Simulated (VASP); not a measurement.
# YS (Fm-3m) in VASP: settings compared

Aim: see how the results for YS move with the level of theory and the settings. Levels: PBEsol+D3(BJ), PBEsol, LDA. Tasks: relaxation of cell and atoms.

Program: VASP 6.6.1. These are calculated values, not measurements. Logs are shortened: lines on timing, memory, paths and dates and some standing lists are left out, and cuts for length are marked.

## 1. The cell of the first run

It takes space group Fm-3m (No. 225, cubic). The conventional cell has a = 5.487 Å, b = 5.487 Å, c = 5.487 Å, α = 90.00°, β = 90.00°, γ = 90.00°. Within 3.6 Å of Y (site symmetry m-3m) lie 6 S at 2.74 Å. S (site symmetry m-3m) has 6 Y at 2.74 Å within 3.6 Å.

## 2. Relaxation of cell and atoms, PBEsol+D3(BJ)

The input, INCAR:

```
ALGO = Normal ; EDIFF = 1E-6
EDIFFG = -0.01 ; ENCUT = 600
GGA = PS ; IBRION = 2
ISIF = 3 ; ISMEAR = 1
IVDW = 12 ; LASPH = T
LCHARG = F ; LREAL = F
LWAVE = F ; NELM = 60
NSW = 80 ; PREC = Accurate
SIGMA = 0.1
```

The input, KPOINTS:

```
k-points
0
Gamma
  9 9 9
```

The input, POSCAR:

```
YS
1.0
    0.0000000000      2.7436500000      2.7436500000
    2.7436500000      0.0000000000      2.7436500000
    2.7436500000      2.7436500000      0.0000000000
Y S
1 1
Direct
    0.5000000000      0.5000000000      0.5000000000
    0.0000000000      0.0000000000      0.0000000000
```

Potentials or basis: VASP PAW PBE potentials, release 64 (Y_sv, S).

Started as:

```sh
> cat potpaw_PBE.64/Y_sv/POTCAR potpaw_PBE.64/S/POTCAR > POTCAR
> mpirun -np 1 vasp_std > vasp.out
```

OUTCAR:

```text
EDIFF = 1E-6
   EDIFFG = -0.01
   ENCUT = 600
   GGA = PS
   IBRION = 2
   ISIF = 3
   ISMEAR = 1
   IVDW = 12
   LASPH = T
   LREAL = F
   NELM = 60
   NSW = 80
   PREC = Accurate
 IVDW          = 12

 ion  position               nearest neighbor table
   1  0.500  0.500  0.500-   2 2.74   2 2.74   2 2.74   2 2.74   2 2.74   2 2.74
   2  0.000  0.000  0.000-   1 2.74   1 2.74   1 2.74   1 2.74   1 2.74   1 2.74

  LATTYP: Found a face centered cubic cell.
 ALAT       =     5.4873000000

  Lattice vectors:

 A1 = (   0.0000000000,   2.7436500000,   2.7436500000)
 A2 = (   2.7436500000,   0.0000000000,   2.7436500000)
 A3 = (   2.7436500000,   2.7436500000,   0.0000000000)

Analysis of symmetry for initial positions (statically):
=====================================================================
 Subroutine PRICEL returns:
 Original cell was already a primitive cell.

 Routine SETGRP: Setting up the symmetry group for a
 face centered cubic supercell.

 Subroutine GETGRP returns: Found 48 space group operations
 (whereof 48 operations were pure point group operations)
 out of a pool of 48 trial point group operations.

The static configuration has the point symmetry O_h .

Analysis of symmetry for dynamics (positions and initial velocities):
=====================================================================
 Subroutine PRICEL returns:
 Original cell was already a primitive cell.

 Routine SETGRP: Setting up the symmetry group for a
 face centered cubic supercell.

 Subroutine GETGRP returns: Found 48 space group operations
 (whereof 48 operations were pure point group operations)
 out of a pool of 48 trial point group operations.

The dynamic configuration has the point symmetry O_h .

 Subroutine INISYM returns: Found 48 space group operations
 (whereof 48 operations are pure point group operations),
 and found     1 'primitive' translations

----------------------------------------------------------------------------------------

                                     Primitive cell

  volume of cell :      41.3063

  direct lattice vectors                    reciprocal lattice vectors
     0.000000000  2.743650000  2.743650000    -0.182238988  0.182238988  0.182238988
     2.743650000  0.000000000  2.743650000     0.182238988 -0.182238988  0.182238988
     2.743650000  2.743650000  0.000000000     0.182238988  0.182238988 -0.182238988

  length of vectors
     3.880107040  3.880107040  3.880107040     0.315647187  0.315647187  0.315647187

  position of ions in fractional coordinates (direct lattice)
     0.500000000  0.500000000  0.500000000
     0.000000000  0.000000000  0.000000000

  ion indices of the primitive-cell ions
   primitive index   ion index
                 1           1
                 2           2

----------------------------------------------------------------------------------------

 KPOINTS: k-points
[... 70 lines left out ...]
   EDIFFG = -.1E-01   stopping-criterion for IOM
   NSW    =     80    number of steps for IOM
   IBRION =      2    ionic relax: 0-MD 1-quasi-New 2-CG
   NFREE  =      1    steps in history (QN), initial steepest desc. (CG)
   ISIF   =      3    stress and relaxation
   ISYM   =      2    0-nonsym 1-usesym 2-fastsym
   POTIM  = 0.5000    time-step for ionic-motion
   TEBEG  =    0.0;   TEEND  =   0.0 temperature during run
   PSTRESS=    0.0 pullay stress
   NELECT =      17.0000    total number of electrons
   NUPDOWN=      -1.0000    fix difference up-down
   EMIN   =  10.00;   EMAX   =-10.00  energy-range for DOS
   EFERMI =   0.00;   METHOD = LEGACY
   ISMEAR =     1;   SIGMA  =   0.10  broadening in eV -4-tet -1-fermi 0-gaus
   EFERMI_NEDOS =   21; number of points for ismear=-14 and -15
   IALGO  =     38    algorithm
   IMIX   =      4    mixing-type and parameters
     AMIX     =   0.40;   BMIX     =  1.00
     AMIX_MAG =   1.60;   BMIX_MAG =  1.00
  volume/ion in A,a.u.               =      20.65       139.37
  Fermi-wavevector in a.u.,A,eV,Ry     =   1.217734  2.301184 20.175754  1.482876
  Thomas-Fermi vector in A             =   2.353044
   LORBIT       =      0    0 simple, 1 ext, 2 COOP (PROOUT), +10 PAW based schemes
   GGA     = PS    functional components
   LHFCALC =     F    Hartree Fock is set to
   AEXX    =    0.0000 exact exchange contribution
   IVDW    =    12    specifies the selected vdW correction
   LEPSILON=     F    determine dielectric tensor
   LRPA    =     F    only Hartree local field effects (RPA)
 conjugate gradient relaxation of ions
 non-spin polarized calculation
 Methfessel and Paxton  Order N= 1 SIGMA  =   0.10
  energy-cutoff  :      600.00
  volume of cell :       41.31
 maximum number of plane-waves:      1411
   NGX = 15   NGY = 15   NGZ = 15

--------------------------------------- Ionic step        1  -------------------------------------------

 number of electron      17.0000000 magnetization

 Free energy of the ion-electron system (eV)
  ---------------------------------------------------
  ext. energy  EPLUGINS =         0.00000000
  ---------------------------------------------------
  free energy    TOTEN  =       -15.47768841 eV

  energy without entropy =      -15.47620966  energy(sigma->0) =      -15.47719549

------------------------ aborting loop because EDIFF is reached ----------------------------------------

 Edisp (eV)   -0.80396

 E8    (eV) :    -0.5530
[... 71 lines left out ...]
--------------------------------------- Ionic step        3  -------------------------------------------

 number of electron      17.0000001 magnetization

 Free energy of the ion-electron system (eV)
  ---------------------------------------------------
  ext. energy  EPLUGINS =         0.00000000
  ---------------------------------------------------
  free energy    TOTEN  =       -15.46714156 eV

  energy without entropy =      -15.46555576  energy(sigma->0) =      -15.46661296

 E-fermi :   7.0802     XC(G=0): -10.9028

 val. band max:        7.0733822960   @ k =   0.4444   0.2222   0.1111
 cond. band min:       7.1255068848   @ k =   0.1111   0.0000   0.0000
 fundamental gap:      0.0521245889
 Fermi energy:         7.0802249652

 k-point     1 :       0.0000    0.0000    0.0000
  band No.  band energies     occupation
      1     -35.9950      2.00000
      2     -15.9565      2.00000
      3     -15.9565      2.00000
      4     -15.9565      2.00000
      5      -8.1458      2.00000
      6       3.7318      2.00000
      7       3.7318      2.00000
      8       3.7318      2.00000
      9       6.8621      2.00854
     10       6.8621      2.00854
     11       6.8621      2.00854
     12       7.7589     -0.00000
[... 331 lines left out ...]
 k-point    24 :       0.4444    0.4444    0.0000
  band No.  band energies     occupation
      1     -35.9465      2.00000
      2     -16.3401      2.00000
      3     -16.1051      2.00000
      4     -16.1051      2.00000
      5      -7.4563      2.00000
      6       1.4669      2.00000
      7       3.0163      2.00000
      8       3.0163      2.00000
      9       4.6267      2.00000
     10       9.0454     -0.00000
     11      10.6328      0.00000
     12      11.1596      0.00000

 [... further k-points ...]

------------------------ aborting loop because EDIFF is reached ----------------------------------------

 Edisp (eV)   -0.84436

 E8    (eV) :    -0.5810
[... 25 lines left out ...]
  FREE ENERGIE OF THE ION-ELECTRON SYSTEM (eV)
  ---------------------------------------------------
  free  energy   TOTEN  =       -16.3114985159 eV

  energy  without entropy=      -16.3099127189  energy(sigma->0) =      -16.31096992

 reached required accuracy - stopping structural energy minimisation
```

It took 69 s on 1 thread of AMD EPYC 7R43 (Zen 3), shared host; peak memory 0.19 GiB.

Results:

```yaml
Free_energy: -16.3115 eV
Relaxed_volume: 19.70 Å³/atom
Relaxed_cell: a = 3.820 Å, b = 3.820 Å, c = 3.820 Å, α = 60.00°, β = 60.00°, γ = 60.00°
Space_group_after_relaxing_to_0.1_Å: Fm-3m (No. 225)
Energy_gained_by_relaxing: 14.9 meV/atom
Ionic_steps: 3
Pressure_after_relaxing: 0.0 GPa
Band_gap_on_the_k_mesh: zero (an odd number of electrons rules out a gap without spin polarisation)
Dispersion_energy_per_atom: -0.422 eV
```

Step by step:
```
step  energy change (eV)  largest force (eV/Å)  pressure (GPa)  volume (Å³)
   1              0.0000                0.0000           -4.79        41.31
   2             -0.0034                0.0000            5.28        37.72
   3             -0.0299                0.0000           -0.03        39.40
```

Final structure:
```xyz
2
Lattice="0.0000 2.7008 2.7008 2.7008 0.0000 2.7008 2.7008 2.7008 0.0000" Properties=species:S:1:pos:R:3 pbc="T T T"
Y     2.7008    2.7008    2.7008
S     0.0000    0.0000    0.0000
```

Levels at points of the mesh, in eV from the Fermi level:
| k point | band 7 | band 8 | band 9 | band 10 | band 11 | band 12 |
| --- | --- | --- | --- | --- | --- | --- |
| (0.00, 0.00, 0.00) | -3.35 | -3.35 | -0.22 | -0.22 | -0.22 | 0.68 |

Caveat: the PAW data sets were made with another functional, which shifts forces and pressure a little.

## 3. Relaxation of cell and atoms, PBEsol

The input, INCAR:

```
SYSTEM = YS
PREC = Accurate
ENCUT = 600
EDIFF = 1E-6
ISMEAR = 1
SIGMA = 0.1
LREAL = .FALSE.
LASPH = .TRUE.
NELM = 80
ALGO = Normal
ISIF = 3
LWAVE = .FALSE.
LCHARG = .FALSE.
GGA = PS
IBRION = 2
NSW = 80
EDIFFG = -0.01
```

The input, KPOINTS:

```
regular mesh
0
G
  9 9 9
  0 0 0
```

POSCAR is that of step 2.

Potentials or basis: VASP PAW PBE potentials, release 64 (Y_sv, S).

Started as:

```sh
> cat potpaw_PBE.64/Y_sv/POTCAR potpaw_PBE.64/S/POTCAR > POTCAR
> mpirun -np 1 vasp_std > vasp.out
```

Run time: 65 s. Hardware: 1 thread of AMD EPYC 7R43 (Zen 3), shared host; peak memory 0.18 GiB.

Results (log left out):

| Property | Result |
| --- | --- |
| Free energy | -15.4808 eV |
| Relaxed volume | 20.34 Å³/atom |
| Relaxed cell | a = 3.860 Å, b = 3.860 Å, c = 3.860 Å, α = 60.00°, β = 60.00°, γ = 60.00° |
| Space group after relaxing (to 0.1 Å) | Fm-3m (No. 225) |
| Energy gained by relaxing | 1.5 meV/atom |
| Ionic steps | 3 |
| Pressure after relaxing | 0.0 GPa |
| Band gap on the k mesh | zero (an odd number of electrons rules out a gap without spin polarisation) |

Step by step:
```tsv
step	energy change (eV)	largest force (eV/Å)	pressure (GPa)	volume (Å³)
1	0.0000	0.0000	-1.55	41.31
2	-0.0006	0.0000	1.46	40.12
3	-0.0031	0.0000	-0.01	40.68
```

Final structure:
```xyz
2
Lattice="0.0000 2.7297 2.7297 2.7297 0.0000 2.7297 2.7297 2.7297 0.0000" Properties=species:S:1:pos:R:3 pbc="T T T"
Y     2.7297    2.7297    2.7297
S     0.0000    0.0000    0.0000
```

Levels at points of the mesh, in eV from the Fermi level:
```tsv
k point	band 7	band 8	band 9	band 10	band 11	band 12
(0.00, 0.00, 0.00)	-3.37	-3.37	-0.20	-0.20	-0.20	0.66
```

Caveat: the PAW data sets were made with another functional, which shifts forces and pressure a little.

## 4. Relaxation of cell and atoms, LDA

The input, INCAR:

```
PREC     = Accurate       # precision mode
ENCUT    = 600            # plane-wave cutoff, eV
EDIFF    = 1E-6           # SCF threshold, eV
ISMEAR   = 1              # smearing method
SIGMA    = 0.1            # smearing width, eV
LREAL    = False          # projectors in reciprocal space
LASPH    = True           # aspherical terms in the spheres
NELM     = 80             # most SCF steps
ALGO     = Normal         # electronic algorithm
ISIF     = 3              # what is computed and relaxed
LWAVE    = False          # write WAVECAR
LCHARG   = False          # write CHGCAR
IBRION   = 2              # ionic algorithm
NSW      = 80             # ionic steps
EDIFFG   = -0.01          # ionic threshold
```

The input, KPOINTS:

```
regular mesh
0
Gamma
  9 9 9
```

POSCAR is that of step 3.

Potentials or basis: VASP PAW LDA potentials, release 64 (Y_sv, S).

Started as:

```sh
> cat potpaw_LDA.64/Y_sv/POTCAR potpaw_LDA.64/S/POTCAR > POTCAR
> mpirun -np 1 vasp_std > vasp.out
```

It took 70 s on 1 thread of AMD EPYC 7R43 (Zen 3), shared host; peak memory 0.16 GiB.

Results (log left out):

| Quantity | Value |
| --- | --- |
| Free energy | -16.0509 eV |
| Relaxed volume | 19.89 Å³/atom |
| Relaxed cell | a = 3.832 Å, b = 3.832 Å, c = 3.832 Å, α = 60.00°, β = 60.00°, γ = 60.00° |
| Space group after relaxing (to 0.1 Å) | Fm-3m (No. 225) |
| Energy gained by relaxing | 9.5 meV/atom |
| Ionic steps | 3 |
| Pressure after relaxing | 0.0 GPa |
| Band gap on the k mesh | zero (an odd number of electrons rules out a gap without spin polarisation) |

The path:
| step | energy change (eV) | largest force (eV/Å) | pressure (GPa) | volume (Å³) |
| --- | --- | --- | --- | --- |
| 1 | 0.0000 | 0.0000 | -3.86 | 41.31 |
| 2 | -0.0019 | 0.0000 | 4.16 | 38.40 |
| 3 | -0.0191 | 0.0000 | -0.03 | 39.78 |

Final structure:
```
CELL_PARAMETERS angstrom
0.00000 2.70942 2.70942
2.70942 0.00000 2.70942
2.70942 2.70942 0.00000
ATOMIC_POSITIONS crystal
Y 0.50000 0.50000 0.50000
S 0.00000 0.00000 0.00000
```

Levels at points of the mesh, in eV from the Fermi level:
| k point | band 5 | band 6 | band 7 | band 8 | band 9 | band 10 | band 11 | band 12 |
| --- | --- | --- | --- | --- | --- | --- | --- | --- |
| (0.00, 0.00, 0.00) | -15.11 | -3.32 | -3.32 | -3.32 | -0.23 | -0.23 | -0.23 | 0.66 |

LDA usually gives volumes a few per cent too small. Zero-point motion and thermal expansion aren't in these numbers.

## 5. The runs side by side

```csv
level,potentials or basis,gap on the mesh (eV),pressure (GPa),relaxed volume (Å³/atom)
PBEsol+D3(BJ),"VASP PAW PBE potentials, release 64 (Y_sv, S)",none,0.0,19.70
PBEsol,"VASP PAW PBE potentials, release 64 (Y_sv, S)",none,0.0,20.34
LDA,"VASP PAW LDA potentials, release 64 (Y_sv, S)",none,0.0,19.89
```

Alike in all rows: task relaxation of cell and atoms; no spin polarisation; cell relaxed; k mesh 9 × 9 × 9; cutoff (eV) 600; smearing methfessel-paxton 0.1 eV.

Caveats: the PAW data sets were made with another functional, which shifts forces and pressure a little (at least some runs).

Absolute energies hang on the potentials; compare differences alone.
